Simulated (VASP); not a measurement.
# PdAu3 in VASP: reference runs

Reference runs on PdAu3: the cell as given.

All numbers are computed with VASP 6.6.1; they aren't measurements. Logs are shortened: lines on timing, memory, paths and dates and some standing lists are left out, and cuts for length are marked.

### Step 1. The cell of the first run

The cell holds a slab with vacuum, 12 atoms: a = 4.071 Å, b = 4.071 Å, c = 25.178 Å, α = 90.00°, β = 90.00°, γ = 90.00°.

### Step 2. Single point, PBE (the (1 0 0) slab of PdAu3, cut from the database cell, not relaxed)

File INCAR:

```
  ALGO = Normal
  DIPOL = 0.5 0.5 0.500
  EDIFF = 1E-7
  ENCUT = 520
  GGA = PE
  IDIPOL = 3
  ISIF = 2
  ISMEAR = -1
  LASPH = True
  LCHARG = False
  LDIPOL = True
  LREAL = False
  LWAVE = False
  NBANDS = 76
  NELM = 100
  PREC = Accurate
  SIGMA = 0.05
```

File KPOINTS:

```
k-points
0
Gamma
  7 7 1
```

File POSCAR:

```
PdAu3
1.0
    4.0710825900      0.0000000000      0.0000000000
    0.0000000000      4.0710825900      0.0000000000
    0.0000000000      0.0000000000     25.1777064750
Au Pd
9 3
Direct
    0.0000000000      0.5000000000      0.2978825735
    0.5000000000      0.0000000000      0.2978825735
    0.5000000000      0.5000000000      0.3787295441
    0.0000000000      0.5000000000      0.4595765147
    0.5000000000      0.0000000000      0.4595765147
    0.5000000000      0.5000000000      0.5404234853
    0.0000000000      0.5000000000      0.6212704559
    0.5000000000      0.0000000000      0.6212704559
    0.5000000000      0.5000000000      0.7021174265
    0.0000000000      0.0000000000      0.3787295441
    0.0000000000      0.0000000000      0.5404234853
    0.0000000000      0.0000000000      0.7021174265
```

Potentials or basis: VASP PAW PBE potentials, release 64 (Au, Pd).

On the command line:

```bash
$ cat potpaw_PBE.64/Au/POTCAR potpaw_PBE.64/Pd/POTCAR > POTCAR
$ mpirun -np 1 vasp_std > vasp.out
```

OUTCAR:

```text
EDIFF = 1E-7
   ENCUT = 520
   GGA = PE
   ISIF = 2
   ISMEAR = -1
   LASPH = True
   LREAL = False
   NELM = 100
   PREC = Accurate

 ion  position               nearest neighbor table
   1  0.000  0.500  0.298-   2 2.88   2 2.88   2 2.88   2 2.88  10 2.88  10 2.88   3 2.88   3 2.88

   2  0.500  0.000  0.298-   1 2.88   1 2.88   1 2.88   1 2.88   3 2.88  10 2.88  10 2.88   3 2.88

   3  0.500  0.500  0.379-  10 2.88  10 2.88  10 2.88  10 2.88   1 2.88   2 2.88   5 2.88   2 2.88
                             1 2.88   4 2.88   4 2.88   5 2.88
   4  0.000  0.500  0.460-   5 2.88   5 2.88   5 2.88   5 2.88  10 2.88   3 2.88  10 2.88   3 2.88
                             6 2.88  11 2.88   6 2.88  11 2.88
   5  0.500  0.000  0.460-   4 2.88   4 2.88   4 2.88   4 2.88   3 2.88  10 2.88  10 2.88   3 2.88
                             6 2.88  11 2.88  11 2.88   6 2.88
   6  0.500  0.500  0.540-  11 2.88  11 2.88  11 2.88  11 2.88   8 2.88   7 2.88   7 2.88   8 2.88
                             4 2.88   5 2.88   5 2.88   4 2.88
   7  0.000  0.500  0.621-   8 2.88   8 2.88   8 2.88   8 2.88  12 2.88   6 2.88  11 2.88  12 2.88
                             6 2.88   9 2.88   9 2.88  11 2.88
   8  0.500  0.000  0.621-   7 2.88   7 2.88   7 2.88   7 2.88  12 2.88   6 2.88   6 2.88   9 2.88
                             9 2.88  11 2.88  12 2.88  11 2.88
   9  0.500  0.500  0.702-  12 2.88  12 2.88  12 2.88  12 2.88   8 2.88   7 2.88   7 2.88   8 2.88

  10  0.000  0.000  0.379-   3 2.88   3 2.88   3 2.88   3 2.88   5 2.88   1 2.88   2 2.88   4 2.88
                             2 2.88   1 2.88   5 2.88   4 2.88
  11  0.000  0.000  0.540-   6 2.88   6 2.88   6 2.88   6 2.88   7 2.88   8 2.88   8 2.88   7 2.88
                             5 2.88   4 2.88   5 2.88   4 2.88
  12  0.000  0.000  0.702-   9 2.88   9 2.88   9 2.88   9 2.88   8 2.88   8 2.88   7 2.88   7 2.88

  LATTYP: Found a simple tetragonal cell.
 ALAT       =     4.0710825900
 C/A-ratio  =     6.1845236294

  Lattice vectors:

 A1 = (   4.0710825900,   0.0000000000,   0.0000000000)
 A2 = (   0.0000000000,   4.0710825900,   0.0000000000)
 A3 = (   0.0000000000,   0.0000000000,  25.1777064750)

Analysis of symmetry for initial positions (statically):
=====================================================================
 Subroutine PRICEL returns:
 Original cell was already a primitive cell.

 Routine SETGRP: Setting up the symmetry group for a
 simple tetragonal supercell.

 Subroutine GETGRP returns: Found  8 space group operations
 (whereof  8 operations were pure point group operations)
 out of a pool of 16 trial point group operations.

The static configuration has the point symmetry C_4v.

Analysis of symmetry for dynamics (positions and initial velocities):
=====================================================================
 Subroutine PRICEL returns:
 Original cell was already a primitive cell.

 Routine SETGRP: Setting up the symmetry group for a
 simple tetragonal supercell.

 Subroutine GETGRP returns: Found  8 space group operations
 (whereof  8 operations were pure point group operations)
 out of a pool of 16 trial point group operations.

The dynamic configuration has the point symmetry C_4v.

 Subroutine INISYM returns: Found  8 space group operations
 (whereof  8 operations are pure point group operations),
 and found     1 'primitive' translations

----------------------------------------------------------------------------------------

                                     Primitive cell

  volume of cell :     417.2881

  direct lattice vectors                    reciprocal lattice vectors
     4.071082590  0.000000000  0.000000000     0.245634909  0.000000000  0.000000000
     0.000000000  4.071082590  0.000000000     0.000000000  0.245634909  0.000000000
     0.000000000  0.000000000 25.177706475     0.000000000  0.000000000  0.039717676

  length of vectors
     4.071082590  4.071082590 25.177706475     0.245634909  0.245634909  0.039717676

  position of ions in fractional coordinates (direct lattice)
     0.000000000  0.500000000  0.297882573
     0.500000000  0.000000000  0.297882573
     0.500000000  0.500000000  0.378729544
     0.000000000  0.500000000  0.459576515
     0.500000000  0.000000000  0.459576515
     0.500000000  0.500000000  0.540423485
     0.000000000  0.500000000  0.621270456
     0.500000000  0.000000000  0.621270456
     0.500000000  0.500000000  0.702117427
     0.000000000  0.000000000  0.378729544
     0.000000000  0.000000000  0.540423485
[... 41 lines left out ...]
 Found     10 irreducible k-points:

 Following reciprocal coordinates:
            Coordinates               Weight
  0.000000  0.000000  0.000000      1.000000
  0.142857  0.000000  0.000000      4.000000
  0.285714  0.000000  0.000000      4.000000
  0.428571  0.000000  0.000000      4.000000
  0.142857  0.142857  0.000000      4.000000
  0.285714  0.142857  0.000000      8.000000
  0.428571  0.142857  0.000000      8.000000
  0.285714  0.285714  0.000000      4.000000
  0.428571  0.285714  0.000000      8.000000
  0.428571  0.428571  0.000000      4.000000
   k-points           NKPTS =     10   k-points in BZ     NKDIM =     10   number of bands    NBANDS=     76
   number of dos      NEDOS =    301   number of ions     NIONS =     12
   total plane-waves  NPLWV = 172800
   dimension x,y,z NGX =    30 NGY =   30 NGZ =  192
   dimension x,y,z NGXF=    60 NGYF=   60 NGZF=  384
   ions per type =               9   3
   NGX,Y,Z   is equivalent  to a cutoff of  12.25, 12.25, 12.68 a.u.
   NGXF,Y,Z  is equivalent  to a cutoff of  24.50, 24.50, 25.36 a.u.
 SYSTEM =  unknown system
   PREC   = accura    normal or accurate (medium, high low for compatibility)
   ISTART =      0    job   : 0-new  1-cont  2-samecut
   ICHARG =      2    charge: 1-file 2-atom 10-const
   ISPIN  =      1    spin polarized calculation?
   LNONCOLLINEAR =      F non collinear calculations
   LSORBIT =      F    spin-orbit coupling
   LASPH  =      T    aspherical Exc in radial PAW
   ENCUT  =  520.0 eV  38.22 Ry    6.18 a.u.   7.57  7.57 46.81*2*pi/ulx,y,z
   NELM   =    100;   NELMIN=  2; NELMDL= -5     # of ELM steps
   EDIFF  = 0.1E-06   stopping-criterion for ELM
   LREAL  =      F    real-space projection
   EDIFFG = 0.1E-05   stopping-criterion for IOM
   NSW    =      0    number of steps for IOM
   IBRION =     -1    ionic relax: 0-MD 1-quasi-New 2-CG
   NFREE  =      0    steps in history (QN), initial steepest desc. (CG)
   ISIF   =      2    stress and relaxation
   ISYM   =      2    0-nonsym 1-usesym 2-fastsym
   POTIM  = 0.5000    time-step for ionic-motion
   TEBEG  =    0.0;   TEEND  =   0.0 temperature during run
   PSTRESS=    0.0 pullay stress
   NELECT =     129.0000    total number of electrons
   NUPDOWN=      -1.0000    fix difference up-down
   EMIN   =  10.00;   EMAX   =-10.00  energy-range for DOS
   EFERMI =   0.00;   METHOD = LEGACY
   ISMEAR =    -1;   SIGMA  =   0.05  broadening in eV -4-tet -1-fermi 0-gaus
   EFERMI_NEDOS =   21; number of points for ismear=-14 and -15
   IALGO  =     38    algorithm
   IMIX   =      4    mixing-type and parameters
     AMIX     =   0.40;   BMIX     =  1.00
     AMIX_MAG =   1.60;   BMIX_MAG =  1.00
  volume/ion in A,a.u.               =      34.77       234.67
  Fermi-wavevector in a.u.,A,eV,Ry     =   1.106945  2.091823 16.671591  1.225327
  Thomas-Fermi vector in A             =   2.243453
   LORBIT       =      0    0 simple, 1 ext, 2 COOP (PROOUT), +10 PAW based schemes
   GGA     = PE    functional components
   LHFCALC =     F    Hartree Fock is set to
   AEXX    =    0.0000 exact exchange contribution
   IVDW    =     0    specifies the selected vdW correction
   LEPSILON=     F    determine dielectric tensor
   LRPA    =     F    only Hartree local field effects (RPA)
 non-spin polarized calculation
  energy-cutoff  :      520.00
  volume of cell :      417.29
 maximum number of plane-waves:     11281
 NGX is ok and might be reduce to    30
   NGX = 15   NGY = 15   NGZ = 93

 dipolmoment           0.000000      0.000000     -0.007542 electrons x Angstroem

 number of electron     128.9999982 magnetization

 dipolmoment           0.000000      0.000000      0.007158 electrons x Angstroem

 Free energy of the ion-electron system (eV)
  ---------------------------------------------------
  ext. energy  EPLUGINS =         0.00000000
  ---------------------------------------------------
  free energy    TOTEN  =       -43.37778356 eV

  energy without entropy =      -43.33949836  energy(sigma->0) =      -43.35864096

 E-fermi :   1.5997     XC(G=0):  -6.8368

 val. band max:        1.5791049490   @ k =   0.4286   0.0000   0.0000
 cond. band min:       1.6144552816   @ k =   0.4286   0.2857   0.0000
 fundamental gap:      0.0353503326
 Fermi energy:         1.5996818552

 k-point     1 :       0.0000    0.0000    0.0000
  band No.  band energies     occupation
      1      -6.9995      2.00000
      2      -6.1754      2.00000
      3      -5.1931      2.00000
      4      -4.7174      2.00000
      5      -4.4047      2.00000
      6      -4.3179      2.00000
[... 779 lines left out ...]
     75       4.8585      0.00000
     76       6.0222      0.00000

------------------------ aborting loop because EDIFF is reached ----------------------------------------

 vacuum level on the upper side and lower side of the slab       (xc-potential included)         0.032        -0.068

  FORCE on cell =-STRESS in cart. coord.  units (eV):
  Direction    XX          YY          ZZ          XY          YZ          ZX
  --------------------------------------------------------------------------------------
  -------------------------------------------------------------------------------------
  Total       -1.5680971     -1.5680971      2.2384332      0.0000000      0.0000000      0.0000000
  in kB       -6.0207078     -6.0207078      8.5944625      0.0000000      0.0000000      0.0000000
  external PRESSURE =      -1.1489844 kB  Pullay stress =       0.0000000 kB

 VOLUME and BASIS-vectors are now :
 -----------------------------------------------------------------------------
  energy-cutoff  :      520.00
  volume of cell :      417.29
      direct lattice vectors                 reciprocal lattice vectors
     4.071082590  0.000000000  0.000000000     0.245634909  0.000000000  0.000000000
     0.000000000  4.071082590  0.000000000     0.000000000  0.245634909  0.000000000
     0.000000000  0.000000000 25.177706475     0.000000000  0.000000000  0.039717676

 POSITION                                       TOTAL-FORCE (eV/Angst)
 -----------------------------------------------------------------------------------
      0.00000      2.03554      7.50000         0.000000     -0.000000     -0.044022
      2.03554      0.00000      7.50000         0.000000     -0.000000     -0.044022
      2.03554      2.03554      9.53554         0.000000      0.000000     -0.085308
      0.00000      2.03554     11.57108         0.000000     -0.000000      0.032471
      2.03554      0.00000     11.57108         0.000000     -0.000000      0.032471
      2.03554      2.03554     13.60662         0.000000      0.000000     -0.027226
      0.00000      2.03554     15.64217        -0.000000     -0.000000      0.145365
      2.03554      0.00000     15.64217         0.000000     -0.000000      0.145365
      2.03554      2.03554     17.67771         0.000000     -0.000000      0.207948
      0.00000      0.00000      9.53554         0.000000     -0.000000     -0.174139
      0.00000      0.00000     13.60662        -0.000000     -0.000000     -0.057305
      0.00000      0.00000     17.67771         0.000000     -0.000000     -0.131598
 -----------------------------------------------------------------------------------
    total drift:                                0.000000      0.000000     -0.000028

  FREE ENERGIE OF THE ION-ELECTRON SYSTEM (eV)
  ---------------------------------------------------
  free  energy   TOTEN  =       -43.3777835552 eV

  energy  without entropy=      -43.3394983574  energy(sigma->0) =      -43.35864096

 vacuum level on the upper side and lower side of the slab         6.843         6.760
```

It took 14 min on 1 thread of Intel Xeon Platinum 8488C (Sapphire Rapids), shared host; peak memory 0.55 GiB.

Results:

```
Free energy            : -43.3778 eV
Largest force          : 0.208 eV/Å
Band gap on the k mesh : none (metal or under the smearing width)
```

Forces in eV/Å, atoms in the order of the input:
```
Au   0.000  0.000 -0.044
Au   0.000  0.000 -0.044
Au   0.000  0.000 -0.085
Au   0.000  0.000  0.032
Au   0.000  0.000  0.032
Au   0.000  0.000 -0.027
Au   0.000  0.000  0.145
Au   0.000  0.000  0.145
Au   0.000  0.000  0.208
Pd   0.000  0.000 -0.174
Pd   0.000  0.000 -0.057
Pd   0.000  0.000 -0.132
```
